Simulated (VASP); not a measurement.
# Si (I4_1/amd) in VASP: further runs

The runs below take Si through single point, with PBE.

Everything below comes from runs of VASP 6.6.1. Logs are shortened: lines on timing, memory, paths and dates and some standing lists are left out, and cuts for length are marked.

**1. Starting point**

It takes space group I4_1/amd (No. 141, tetragonal). Conventional cell: a = 4.750 Å, b = 4.750 Å, c = 2.611 Å, α = 90.00°, β = 90.00°, γ = 90.00°. Si (site symmetry -4m2) has 6 Si at 2.46 to 2.61 Å as nearest neighbours.

This isn't the form of Si at room conditions, which is diamond.

**2. Single point, PBE**

INCAR

```
ALGO = Normal ; EDIFF = 1E-6
ENCUT = 520 ; GGA = PE
ISIF = 2 ; ISMEAR = 0
LASPH = T ; LCHARG = T
LELF = T ; LREAL = F
LVHAR = T ; LWAVE = F
NBANDS = 11 ; NELM = 100
PREC = Accurate ; SIGMA = 0.05
```

KPOINTS

```
k-points
0
Gamma
  20 20 20
```

POSCAR

```
Si
1.0
   -2.3750061130      2.3750061130      1.3056482801
    2.3750061130     -2.3750061130      1.3056482801
    2.3750061130      2.3750061130     -1.3056482801
Si
2
Direct
    0.2500000000      0.7500000000      0.5000000000
    0.5000000000      0.5000000000      0.0000000000
```

Potentials or basis: VASP PAW PBE potentials, release 64 (Si).

On the command line:

```
$ cat potpaw_PBE.64/Si/POTCAR > POTCAR
$ mpirun -np 1 vasp_std > vasp.out
```

OUTCAR:

```text
EDIFF = 1E-6
   ENCUT = 520
   GGA = PE
   ISIF = 2
   ISMEAR = 0
   LASPH = T
   LREAL = F
   NELM = 100
   PREC = Accurate

 ion  position               nearest neighbor table
   1  0.250  0.750  0.500-   2 2.46   2 2.46   2 2.46   2 2.46   2 3.08   2 3.08   2 3.08   2 3.08

   2  0.500  0.500  0.000-   1 2.46   1 2.46   1 2.46   1 2.46   1 3.08   1 3.08   1 3.08   1 3.08

  LATTYP: Found a body centered tetragonal cell.
 ALAT       =     4.7500122260
 C/A-ratio  =     0.5497452293

  Lattice vectors:

 A1 = (  -2.3750061130,   2.3750061130,   1.3056482801)
 A2 = (   2.3750061130,  -2.3750061130,   1.3056482801)
 A3 = (   2.3750061130,   2.3750061130,  -1.3056482801)

Analysis of symmetry for initial positions (statically):
=====================================================================
 Subroutine PRICEL returns:
 Original cell was already a primitive cell.

 Routine SETGRP: Setting up the symmetry group for a
 body centered tetragonal supercell.

 Subroutine GETGRP returns: Found 16 space group operations
 (whereof  8 operations were pure point group operations)
 out of a pool of 16 trial point group operations.

The static configuration has the point symmetry D_2d.
 The point group associated with its full space group is D_4h.

Analysis of symmetry for dynamics (positions and initial velocities):
=====================================================================
 Subroutine PRICEL returns:
 Original cell was already a primitive cell.

 Routine SETGRP: Setting up the symmetry group for a
 body centered tetragonal supercell.

 Subroutine GETGRP returns: Found 16 space group operations
 (whereof  8 operations were pure point group operations)
 out of a pool of 16 trial point group operations.

The dynamic configuration has the point symmetry D_2d.
 The point group associated with its full space group is D_4h.

 Subroutine INISYM returns: Found 16 space group operations
 (whereof  8 operations are pure point group operations),
 and found     1 'primitive' translations

----------------------------------------------------------------------------------------

                                     Primitive cell

  volume of cell :      29.4588

  direct lattice vectors                    reciprocal lattice vectors
    -2.375006113  2.375006113  1.305648280     0.000000000  0.210525774  0.382951525
     2.375006113 -2.375006113  1.305648280     0.210525774  0.000000000  0.382951525
     2.375006113  2.375006113 -1.305648280     0.210525774  0.210525774  0.000000000

  length of vectors
     3.603612841  3.603612841  3.603612841     0.437004545  0.437004545  0.297728405

  position of ions in fractional coordinates (direct lattice)
     0.250000000  0.750000000  0.500000000
     0.500000000  0.500000000  0.000000000

  ion indices of the primitive-cell ions
   primitive index   ion index
                 1           1
                 2           2

----------------------------------------------------------------------------------------

 KPOINTS: k-points

Automatic generation of k-mesh.
 Grid dimensions read from file:
 generate k-points for:   20   20   20

 Generating k-lattice:

  Cartesian coordinates                     Fractional coordinates (reciprocal lattice)
     0.000000000  0.010526289  0.019147576     0.050000000  0.000000000  0.000000000
     0.010526289  0.000000000  0.019147576     0.000000000  0.050000000  0.000000000
     0.010526289  0.010526289  0.000000000     0.000000000  0.000000000  0.050000000

  Length of vectors
     0.021850227  0.021850227  0.014886420

  Shift w.r.t. Gamma in fractional coordinates (k-lattice)
     0.000000000  0.000000000  0.000000000

 Subroutine IBZKPT returns following result:
 ===========================================

 Found    641 irreducible k-points:

 Following reciprocal coordinates:
            Coordinates               Weight
  0.000000  0.000000  0.000000      1.000000
  0.050000 -0.000000  0.000000      8.000000
  0.100000  0.000000 -0.000000      8.000000
  0.150000  0.000000  0.000000      8.000000
  0.200000  0.000000 -0.000000      8.000000
  0.250000  0.000000  0.000000      8.000000
[... 16 lines left out ...]
 -0.400000  0.050000 -0.000000     16.000000
 -0.350000  0.050000  0.000000     16.000000
 [... further k-points ...]
   k-points           NKPTS =    641   k-points in BZ     NKDIM =    641   number of bands    NBANDS=     11
   number of dos      NEDOS =    301   number of ions     NIONS =      2
   total plane-waves  NPLWV =  21952
   dimension x,y,z NGX =    28 NGY =   28 NGZ =   28
   dimension x,y,z NGXF=    56 NGYF=   56 NGZF=   56
   ions per type =               2
   NGX,Y,Z   is equivalent  to a cutoff of  12.92, 12.92, 12.92 a.u.
   NGXF,Y,Z  is equivalent  to a cutoff of  25.83, 25.83, 25.83 a.u.
 SYSTEM =  unknown system
   PREC   = accura    normal or accurate (medium, high low for compatibility)
   ISTART =      0    job   : 0-new  1-cont  2-samecut
   ICHARG =      2    charge: 1-file 2-atom 10-const
   ISPIN  =      1    spin polarized calculation?
   LNONCOLLINEAR =      F non collinear calculations
   LSORBIT =      F    spin-orbit coupling
   LASPH  =      T    aspherical Exc in radial PAW
   ENCUT  =  520.0 eV  38.22 Ry    6.18 a.u.   6.70  6.70  6.70*2*pi/ulx,y,z
   NELM   =    100;   NELMIN=  2; NELMDL= -5     # of ELM steps
   EDIFF  = 0.1E-05   stopping-criterion for ELM
   LREAL  =      F    real-space projection
   EDIFFG = 0.1E-04   stopping-criterion for IOM
   NSW    =      0    number of steps for IOM
   IBRION =     -1    ionic relax: 0-MD 1-quasi-New 2-CG
   NFREE  =      0    steps in history (QN), initial steepest desc. (CG)
   ISIF   =      2    stress and relaxation
   ISYM   =      2    0-nonsym 1-usesym 2-fastsym
   POTIM  = 0.5000    time-step for ionic-motion
   TEBEG  =    0.0;   TEEND  =   0.0 temperature during run
   PSTRESS=    0.0 pullay stress
   NELECT =       8.0000    total number of electrons
   NUPDOWN=      -1.0000    fix difference up-down
   EMIN   =  10.00;   EMAX   =-10.00  energy-range for DOS
   EFERMI =   0.00;   METHOD = LEGACY
   ISMEAR =     0;   SIGMA  =   0.05  broadening in eV -4-tet -1-fermi 0-gaus
   EFERMI_NEDOS =   21; number of points for ismear=-14 and -15
   IALGO  =     38    algorithm
   IMIX   =      4    mixing-type and parameters
     AMIX     =   0.40;   BMIX     =  1.00
     AMIX_MAG =   1.60;   BMIX_MAG =  1.00
  volume/ion in A,a.u.               =      14.73        99.40
  Fermi-wavevector in a.u.,A,eV,Ry     =   1.060147  2.003388 15.291760  1.123913
  Thomas-Fermi vector in A             =   2.195518
   LORBIT       =      0    0 simple, 1 ext, 2 COOP (PROOUT), +10 PAW based schemes
   GGA     = PE    functional components
   LHFCALC =     F    Hartree Fock is set to
   AEXX    =    0.0000 exact exchange contribution
   IVDW    =     0    specifies the selected vdW correction
   LEPSILON=     F    determine dielectric tensor
   LRPA    =     F    only Hartree local field effects (RPA)
 non-spin polarized calculation
 Gauss-broadening in eV      SIGMA  =   0.05
  energy-cutoff  :      520.00
  volume of cell :       29.46
 maximum number of plane-waves:       806
   NGX = 13   NGY = 13   NGZ = 13

 number of electron       8.0000000 magnetization

 Free energy of the ion-electron system (eV)
  ---------------------------------------------------
  ext. energy  EPLUGINS =         0.00000000
  ---------------------------------------------------
  free energy    TOTEN  =       -10.25007612 eV

  energy without entropy =      -10.24932909  energy(sigma->0) =      -10.24970260

 E-fermi :   9.5856     XC(G=0): -11.0445

 val. band max:        9.5765376463   @ k =   0.4500   0.4500  -0.0000
 cond. band min:       9.5866035676   @ k =  -0.1500  -0.4500   0.0500
 fundamental gap:      0.0100659212
 Fermi energy:         9.5855993141

 k-point     1 :       0.0000    0.0000    0.0000
  band No.  band energies     occupation
      1      -4.4515      2.00000
      2       7.0020      2.00000
      3       7.0020      2.00000
      4       7.6115      2.00000
      5      11.0123      0.00000
      6      17.2747      0.00000
      7      18.7249      0.00000
      8      18.7249      0.00000
      9      19.2823      0.00000
     10      19.8204      0.00000
     11      20.5230      0.00000

 k-point     2 :       0.0500   -0.0000    0.0000
  band No.  band energies     occupation
      1      -4.3826      2.00000
      2       6.6988      2.00000
      3       6.9684      2.00000
      4       8.0322      2.00000
      5      11.1725      0.00000
      6      16.8394      0.00000
      7      18.0282      0.00000
      8      18.6493      0.00000
      9      18.7149      0.00000
     10      20.0199      0.00000
     11      20.9564      0.00000

 k-point     3 :       0.1000    0.0000   -0.0000
  band No.  band energies     occupation
      1      -4.1761      2.00000
      2       6.3224      2.00000
      3       6.8916      2.00000
      4       8.7549      2.00000
      5      11.6267      0.00000
      6      15.8543      0.00000
      7      16.4537      0.00000
      8      18.1128      0.00000
      9      18.2785      0.00000
     10      19.3661      0.00000
     11      21.1495      0.00000

 k-point     4 :       0.1500    0.0000    0.0000
  band No.  band energies     occupation
      1      -3.8326      2.00000
      2       6.0488      2.00000
      3       6.8203      2.00000
      4       9.5728      1.28283
      5      12.3141      0.00000
      6      14.4482      0.00000
      7      14.9753      0.00000
      8      17.2112      0.00000
      9      17.3898      0.00000
     10      18.6321      0.00000
     11      20.7127      0.00000
[... 239 lines left out ...]
 k-point    22 :      -0.4500    0.0500    0.0000
  band No.  band energies     occupation
      1       0.1659      2.00000
      2       4.7891      2.00000
      3       6.1463      2.00000
      4       7.4472      2.00000
      5       9.4707      1.99884
      6      11.7725      0.00000
      7      13.8998      0.00000
      8      15.6336      0.00000
      9      17.4739      0.00000
     10      19.7225      0.00000
     11      22.4510      0.00000

 k-point    23 :      -0.4000    0.0500   -0.0000
  band No.  band energies     occupation
      1      -0.8643      2.00000
      2       5.4791      2.00000
      3       6.5932      2.00000
      4       7.1944      2.00000
      5      10.3199      0.00000
      6      12.6070      0.00000
      7      14.1370      0.00000
      8      15.1028      0.00000
      9      16.9818      0.00000
     10      18.2623      0.00000
     11      22.2026      0.00000

 k-point    24 :      -0.3500    0.0500    0.0000
  band No.  band energies     occupation
      1      -1.7714      2.00000
      2       5.3149      2.00000
      3       6.8826      2.00000
      4       8.2109      2.00000
      5      11.2790      0.00000
      6      13.4769      0.00000
      7      13.9556      0.00000
      8      14.7006      0.00000
      9      16.8054      0.00000
     10      17.3219      0.00000
     11      21.5305      0.00000

 [... further k-points ...]
[... 5 lines left out ...]
  --------------------------------------------------------------------------------------
  -------------------------------------------------------------------------------------
  Total        0.8772914      0.8772914      0.8814147      0.0000000      0.0000000      0.0000000
  in kB       47.7132277     47.7132277     47.9374794      0.0000000      0.0000000      0.0000000
  external PRESSURE =      47.7879783 kB  Pullay stress =       0.0000000 kB

 VOLUME and BASIS-vectors are now :
 -----------------------------------------------------------------------------
  energy-cutoff  :      520.00
  volume of cell :       29.46
      direct lattice vectors                 reciprocal lattice vectors
    -2.375006113  2.375006113  1.305648280     0.000000000  0.210525774  0.382951525
     2.375006113 -2.375006113  1.305648280     0.210525774  0.000000000  0.382951525
     2.375006113  2.375006113 -1.305648280     0.210525774  0.210525774  0.000000000

 POSITION                                       TOTAL-FORCE (eV/Angst)
 -----------------------------------------------------------------------------------
      2.37501     -0.00000      0.65282         0.000000     -0.000000     -0.000000
      0.00000      0.00000      1.30565        -0.000000      0.000000      0.000000
 -----------------------------------------------------------------------------------
    total drift:                                0.000000      0.000000      0.000000

  FREE ENERGIE OF THE ION-ELECTRON SYSTEM (eV)
  ---------------------------------------------------
  free  energy   TOTEN  =       -10.2500761228 eV

  energy  without entropy=      -10.2493290865  energy(sigma->0) =      -10.24970260
```

It took 95 s on 1 thread of AMD EPYC 9R45 (Zen 5), shared host; peak memory 0.25 GiB.

Results:

- Free energy: -10.2501 eV
- Pressure: 4.8 GPa
- Band gap on the k mesh: none (metal or under the smearing width)

Levels at points of the mesh, in eV from the Fermi level:
| k point | band 1 | band 2 | band 3 | band 4 | band 5 | band 6 | band 7 | band 8 | band 9 |
| --- | --- | --- | --- | --- | --- | --- | --- | --- | --- |
| (0.00, 0.00, 0.00) | -14.04 | -2.58 | -2.58 | -1.97 | 1.43 | 7.69 | 9.14 | 9.14 | 9.70 |
| (0.50, 0.00, 0.00) | -7.64 | -6.91 | -2.19 | -1.75 | -1.45 | 1.03 | 4.64 | 5.54 | 9.19 |
| (0.50, 0.50, 0.00) | -10.88 | -10.88 | 0.28 | 0.28 | 2.57 | 2.57 | 8.69 | 8.69 | 9.73 |
| (0.50, 0.50, 0.50) | -8.43 | -8.43 | -6.99 | -6.99 | 6.01 | 6.01 | 13.34 | 13.34 | 14.09 |

(Part 1 of 2 ends here.)
